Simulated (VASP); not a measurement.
# CdAu (Pm-3m) in VASP: further runs

One crystal, CdAu, is run at these levels: PBEsol; tasks: single point.

Everything below comes from runs of VASP 6.6.1. Logs are shortened: lines on timing, memory, paths and dates and some standing lists are left out, and cuts for length are marked.

### 1 The crystal as given

It takes space group Pm-3m (No. 221, cubic). The conventional cell has a = 3.205 Å, b = 3.205 Å, c = 3.205 Å, α = 90.00°, β = 90.00°, γ = 90.00°. Around Cd (site symmetry m-3m) lie 8 Au at 2.78 Å. Around Au (site symmetry m-3m) lie 8 Cd at 2.78 Å.

### 2 Single point, PBEsol

The input, INCAR:

```
SYSTEM = CdAu
PREC = Accurate
ENCUT = 520
EDIFF = 1E-6
ISMEAR = -1
SIGMA = 0.1
LREAL = .FALSE.
LASPH = .TRUE.
NELM = 100
ALGO = Normal
ISIF = 2
LWAVE = .FALSE.
LCHARG = .FALSE.
GGA = PS
NBANDS = 18
```

The input, KPOINTS:

```
regular mesh
0
G
  7 7 7
  0 0 0
```

The input, POSCAR:

```
CdAu
1.0
    3.2054247569      0.0000000000      0.0000000000
    0.0000000000      3.2054247569      0.0000000000
    0.0000000000      0.0000000000      3.2054247569
Cd Au
1 1
Direct
    0.5000000000      0.5000000000      0.5000000000
    0.0000000000      0.0000000000      0.0000000000
```

Potentials or basis: VASP PAW PBE potentials, release 64 (Cd, Au).

Run with:

```bash
$ cat potpaw_PBE.64/Cd/POTCAR potpaw_PBE.64/Au/POTCAR > POTCAR
$ mpirun -np 1 vasp_std > vasp.out
```

OUTCAR:

```text
SYSTEM = CdAu
   PREC = Accurate
   ENCUT = 520
   EDIFF = 1E-6
   ISMEAR = -1
   LREAL = .FALSE.
   LASPH = .TRUE.
   NELM = 100
   ISIF = 2
   GGA = PS

 ion  position               nearest neighbor table
   1  0.500  0.500  0.500-   2 2.78   2 2.78   2 2.78   2 2.78   2 2.78   2 2.78   2 2.78   2 2.78

   2  0.000  0.000  0.000-   1 2.78   1 2.78   1 2.78   1 2.78   1 2.78   1 2.78   1 2.78   1 2.78

  LATTYP: Found a simple cubic cell.
 ALAT       =     3.2054247569

  Lattice vectors:

 A1 = (   3.2054247569,   0.0000000000,   0.0000000000)
 A2 = (   0.0000000000,   3.2054247569,   0.0000000000)
 A3 = (   0.0000000000,   0.0000000000,   3.2054247569)

Analysis of symmetry for initial positions (statically):
=====================================================================
 Subroutine PRICEL returns:
 Original cell was already a primitive cell.

 Routine SETGRP: Setting up the symmetry group for a
 simple cubic supercell.

 Subroutine GETGRP returns: Found 48 space group operations
 (whereof 48 operations were pure point group operations)
 out of a pool of 48 trial point group operations.

The static configuration has the point symmetry O_h .

Analysis of symmetry for dynamics (positions and initial velocities):
=====================================================================
 Subroutine PRICEL returns:
 Original cell was already a primitive cell.

 Routine SETGRP: Setting up the symmetry group for a
 simple cubic supercell.

 Subroutine GETGRP returns: Found 48 space group operations
 (whereof 48 operations were pure point group operations)
 out of a pool of 48 trial point group operations.

The dynamic configuration has the point symmetry O_h .

 Subroutine INISYM returns: Found 48 space group operations
 (whereof 48 operations are pure point group operations),
 and found     1 'primitive' translations

----------------------------------------------------------------------------------------

                                     Primitive cell

  volume of cell :      32.9349

  direct lattice vectors                    reciprocal lattice vectors
     3.205424757  0.000000000  0.000000000     0.311971135  0.000000000  0.000000000
     0.000000000  3.205424757  0.000000000     0.000000000  0.311971135  0.000000000
     0.000000000  0.000000000  3.205424757     0.000000000  0.000000000  0.311971135

  length of vectors
     3.205424757  3.205424757  3.205424757     0.311971135  0.311971135  0.311971135

  position of ions in fractional coordinates (direct lattice)
     0.500000000  0.500000000  0.500000000
     0.000000000  0.000000000  0.000000000

  ion indices of the primitive-cell ions
   primitive index   ion index
                 1           1
                 2           2

----------------------------------------------------------------------------------------

 KPOINTS: regular mesh

Automatic generation of k-mesh.
 Grid dimensions read from file:
 generate k-points for:    7    7    7

 Generating k-lattice:

  Cartesian coordinates                     Fractional coordinates (reciprocal lattice)
     0.044567305  0.000000000  0.000000000     0.142857143  0.000000000  0.000000000
     0.000000000  0.044567305  0.000000000     0.000000000  0.142857143  0.000000000
     0.000000000  0.000000000  0.044567305     0.000000000  0.000000000  0.142857143

  Length of vectors
     0.044567305  0.044567305  0.044567305

  Shift w.r.t. Gamma in fractional coordinates (k-lattice)
     0.000000000  0.000000000  0.000000000

 Subroutine IBZKPT returns following result:
 ===========================================

 Found     20 irreducible k-points:

 Following reciprocal coordinates:
            Coordinates               Weight
  0.000000  0.000000  0.000000      1.000000
  0.142857  0.000000  0.000000      6.000000
  0.285714  0.000000  0.000000      6.000000
  0.428571  0.000000  0.000000      6.000000
  0.142857  0.142857  0.000000     12.000000
  0.285714  0.142857  0.000000     24.000000
[... 12 lines left out ...]
  0.428571  0.428571  0.285714     24.000000
  0.428571  0.428571  0.428571      8.000000
   k-points           NKPTS =     20   k-points in BZ     NKDIM =     20   number of bands    NBANDS=     18
   number of dos      NEDOS =    301   number of ions     NIONS =      2
   total plane-waves  NPLWV =  13824
   dimension x,y,z NGX =    24 NGY =   24 NGZ =   24
   dimension x,y,z NGXF=    48 NGYF=   48 NGZF=   48
   ions per type =               1   1
   NGX,Y,Z   is equivalent  to a cutoff of  12.45, 12.45, 12.45 a.u.
   NGXF,Y,Z  is equivalent  to a cutoff of  24.89, 24.89, 24.89 a.u.
 SYSTEM =  CdAu
   PREC   = accura    normal or accurate (medium, high low for compatibility)
   ISTART =      0    job   : 0-new  1-cont  2-samecut
   ICHARG =      2    charge: 1-file 2-atom 10-const
   ISPIN  =      1    spin polarized calculation?
   LNONCOLLINEAR =      F non collinear calculations
   LSORBIT =      F    spin-orbit coupling
   LASPH  =      T    aspherical Exc in radial PAW
   ENCUT  =  520.0 eV  38.22 Ry    6.18 a.u.   5.96  5.96  5.96*2*pi/ulx,y,z
   NELM   =    100;   NELMIN=  2; NELMDL= -5     # of ELM steps
   EDIFF  = 0.1E-05   stopping-criterion for ELM
   LREAL  =      F    real-space projection
   EDIFFG = 0.1E-04   stopping-criterion for IOM
   NSW    =      0    number of steps for IOM
   IBRION =     -1    ionic relax: 0-MD 1-quasi-New 2-CG
   NFREE  =      0    steps in history (QN), initial steepest desc. (CG)
   ISIF   =      2    stress and relaxation
   ISYM   =      2    0-nonsym 1-usesym 2-fastsym
   POTIM  = 0.5000    time-step for ionic-motion
   TEBEG  =    0.0;   TEEND  =   0.0 temperature during run
   PSTRESS=    0.0 pullay stress
   NELECT =      23.0000    total number of electrons
   NUPDOWN=      -1.0000    fix difference up-down
   EMIN   =  10.00;   EMAX   =-10.00  energy-range for DOS
   EFERMI =   0.00;   METHOD = LEGACY
   ISMEAR =    -1;   SIGMA  =   0.10  broadening in eV -4-tet -1-fermi 0-gaus
   EFERMI_NEDOS =   21; number of points for ismear=-14 and -15
   IALGO  =     38    algorithm
   IMIX   =      4    mixing-type and parameters
     AMIX     =   0.40;   BMIX     =  1.00
     AMIX_MAG =   1.60;   BMIX_MAG =  1.00
  volume/ion in A,a.u.               =      16.47       111.13
  Fermi-wavevector in a.u.,A,eV,Ry     =   1.452441  2.744716 28.702648  2.109585
  Thomas-Fermi vector in A             =   2.569823
   LORBIT       =      0    0 simple, 1 ext, 2 COOP (PROOUT), +10 PAW based schemes
   GGA     = PS    functional components
   LHFCALC =     F    Hartree Fock is set to
   AEXX    =    0.0000 exact exchange contribution
   IVDW    =     0    specifies the selected vdW correction
   LEPSILON=     F    determine dielectric tensor
   LRPA    =     F    only Hartree local field effects (RPA)
 non-spin polarized calculation
  energy-cutoff  :      520.00
  volume of cell :       32.93
 maximum number of plane-waves:       903
 NGX is ok and might be reduce to    24
   NGX = 11   NGY = 11   NGZ = 11

 number of electron      23.0000000 magnetization

 Free energy of the ion-electron system (eV)
  ---------------------------------------------------
  ext. energy  EPLUGINS =         0.00000000
  ---------------------------------------------------
  free energy    TOTEN  =        -5.31030423 eV

  energy without entropy =       -5.29427887  energy(sigma->0) =       -5.30229155

 E-fermi :   7.7173     XC(G=0): -12.9120

 val. band max:        7.2827376536   @ k =   0.2857   0.0000   0.0000
 cond. band min:       7.8198041273   @ k =   0.2857   0.1429   0.0000
 fundamental gap:      0.5370664737
 Fermi energy:         7.7172958415

 k-point     1 :       0.0000    0.0000    0.0000
  band No.  band energies     occupation
      1      -3.2879      2.00000
      2      -2.5213      2.00000
      3      -2.5213      2.00000
      4      -1.4978      2.00000
      5      -1.4978      2.00000
      6      -1.4978      2.00000
[... 10 lines left out ...]
     17      20.3377      0.00000
     18      24.0842      0.00000

 k-point     2 :       0.1429    0.0000    0.0000
  band No.  band energies     occupation
      1      -2.9298      2.00000
      2      -2.4453      2.00000
      3      -2.3686      2.00000
      4      -1.5208      2.00000
      5      -1.5208      2.00000
      6      -1.4565      2.00000
[... 10 lines left out ...]
     17      21.8096      0.00000
     18      23.7783      0.00000

 k-point     3 :       0.2857    0.0000    0.0000
  band No.  band energies     occupation
      1      -2.2611      2.00000
      2      -2.1783      2.00000
      3      -1.7541      2.00000
      4      -1.5701      2.00000
      5      -1.5701      2.00000
      6      -1.3602      2.00000
[... 10 lines left out ...]
     17      22.9429      0.00000
     18      23.3997      0.00000

 k-point     4 :       0.4286    0.0000    0.0000
  band No.  band energies     occupation
      1      -2.0968      2.00000
      2      -1.8640      2.00000
      3      -1.6069      2.00000
      4      -1.6069      2.00000
      5      -1.2790      2.00000
      6      -0.4605      2.00000
[... 10 lines left out ...]
     17      20.2477      0.00000
     18      20.8346      0.00000

 k-point     5 :       0.1429    0.1429    0.0000
  band No.  band energies     occupation
      1      -2.6309      2.00000
      2      -2.3443      2.00000
      3      -2.2566      2.00000
      4      -1.5895      2.00000
      5      -1.4999      2.00000
      6      -1.4098      2.00000
[... 10 lines left out ...]
     17      21.7631      0.00000
     18      22.9018      0.00000

 k-point     6 :       0.2857    0.1429    0.0000
  band No.  band energies     occupation
      1      -2.2190      2.00000
      2      -2.1065      2.00000
      3      -1.9121      2.00000
      4      -1.6603      2.00000
      5      -1.3961      2.00000
      6      -1.0747      2.00000
[... 10 lines left out ...]
     17      21.5668      0.00000
     18      23.0641      0.00000

 k-point     7 :       0.4286    0.1429    0.0000
  band No.  band energies     occupation
      1      -2.0787      2.00000
      2      -1.9731      2.00000
      3      -1.7243      2.00000
      4      -1.6866      2.00000
      5      -1.4246      2.00000
      6       0.1439      2.00000
[... 10 lines left out ...]
     17      20.9061      0.00000
     18      21.1096      0.00000

 k-point     8 :       0.2857    0.2857    0.0000
  band No.  band energies     occupation
      1      -2.3014      2.00000
      2      -2.1595      2.00000
      3      -1.8002      2.00000
      4      -1.5978      2.00000
      5      -1.5413      2.00000
      6      -0.0822      2.00000
[... 10 lines left out ...]
     17      21.2422      0.00000
     18      23.2765      0.00000
[... 145 lines left out ...]
     17      20.6716      0.00000
     18      21.8811      0.00000

 k-point    16 :       0.4286    0.4286    0.1429
  band No.  band energies     occupation
      1      -2.5798      2.00000
      2      -2.0270      2.00000
      3      -1.9972      2.00000
      4      -1.9570      2.00000
      5      -0.9979      2.00000
      6       1.0338      2.00000
[... 10 lines left out ...]
     17      18.6586      0.00000
     18      20.2031      0.00000

 k-point    17 :       0.2857    0.2857    0.2857
  band No.  band energies     occupation
      1      -2.1700      2.00000
      2      -1.9167      2.00000
      3      -1.9167      2.00000
      4      -1.5666      2.00000
      5      -1.5666      2.00000
      6       0.2214      2.00000
[... 10 lines left out ...]
     17      17.8445      0.00000
     18      22.8748      0.00000

 k-point    18 :       0.4286    0.2857    0.2857
  band No.  band energies     occupation
      1      -2.3216      2.00000
      2      -1.9768      2.00000
      3      -1.9565      2.00000
      4      -1.5522      2.00000
      5      -1.2835      2.00000
      6       0.9118      2.00000
[... 10 lines left out ...]
     17      18.5976      0.00000
     18      20.5566      0.00000

 k-point    19 :       0.4286    0.4286    0.2857
  band No.  band energies     occupation
      1      -2.3431      2.00000
      2      -2.0487      2.00000
      3      -2.0380      2.00000
      4      -1.4860      2.00000
      5      -1.0000      2.00000
      6       1.0285      2.00000
[... 10 lines left out ...]
     17      16.6143      0.00000
     18      18.1289      0.00000

 k-point    20 :       0.4286    0.4286    0.4286
  band No.  band energies     occupation
      1      -2.1826      2.00000
      2      -2.0852      2.00000
      3      -2.0852      2.00000
      4      -1.0052      2.00000
      5      -1.0052      2.00000
      6       1.0113      2.00000
[... 10 lines left out ...]
     17      14.2259      0.00000
     18      15.7339      0.00000

------------------------ aborting loop because EDIFF is reached ----------------------------------------

  FORCE on cell =-STRESS in cart. coord.  units (eV):
  Direction    XX          YY          ZZ          XY          YZ          ZX
  --------------------------------------------------------------------------------------
  -------------------------------------------------------------------------------------
  Total        3.4659662      3.4659662      3.4659662      0.0000000      0.0000000     -0.0000000
  in kB      168.6079888    168.6079888    168.6079888      0.0000000      0.0000000     -0.0000000
  external PRESSURE =     168.6079888 kB  Pullay stress =       0.0000000 kB

 VOLUME and BASIS-vectors are now :
 -----------------------------------------------------------------------------
  energy-cutoff  :      520.00
  volume of cell :       32.93
      direct lattice vectors                 reciprocal lattice vectors
     3.205424757  0.000000000  0.000000000     0.311971135  0.000000000  0.000000000
     0.000000000  3.205424757  0.000000000     0.000000000  0.311971135  0.000000000
     0.000000000  0.000000000  3.205424757     0.000000000  0.000000000  0.311971135

 POSITION                                       TOTAL-FORCE (eV/Angst)
 -----------------------------------------------------------------------------------
      1.60271      1.60271      1.60271         0.000000      0.000000      0.000000
      0.00000      0.00000      0.00000         0.000000      0.000000      0.000000
 -----------------------------------------------------------------------------------
    total drift:                                0.000000      0.000000     -0.000000

  FREE ENERGIE OF THE ION-ELECTRON SYSTEM (eV)
  ---------------------------------------------------
  free  energy   TOTEN  =        -5.3103042341 eV

  energy  without entropy=       -5.2942788673  energy(sigma->0) =       -5.30229155
```

It took 6.1 s on 1 thread of Intel Xeon Platinum 8559C (Emerald Rapids), shared host; peak memory 0.14 GiB.

Results:

```yaml
Free_energy: -5.3103 eV
Pressure: 16.9 GPa
Band_gap_on_the_k_mesh: none (metal or under the smearing width)
```

Levels at points of the mesh, in eV from the Fermi level:
| k point | band 8 | band 9 | band 10 | band 11 | band 12 | band 13 | band 14 | band 15 |
| --- | --- | --- | --- | --- | --- | --- | --- | --- |
| (0.00, 0.00, 0.00) | -5.60 | -4.04 | -4.04 | -4.04 | 4.75 | 4.75 | 4.75 | 9.36 |

Caveat: so large a pressure means that the cell lies far from this level's equilibrium, or that cutoff or potentials fall short; the potentials were made for another functional, which shifts forces and pressure. Spin-orbit coupling is left out, which matters for the levels of Au.

(Part 1 of 2 ends here.)
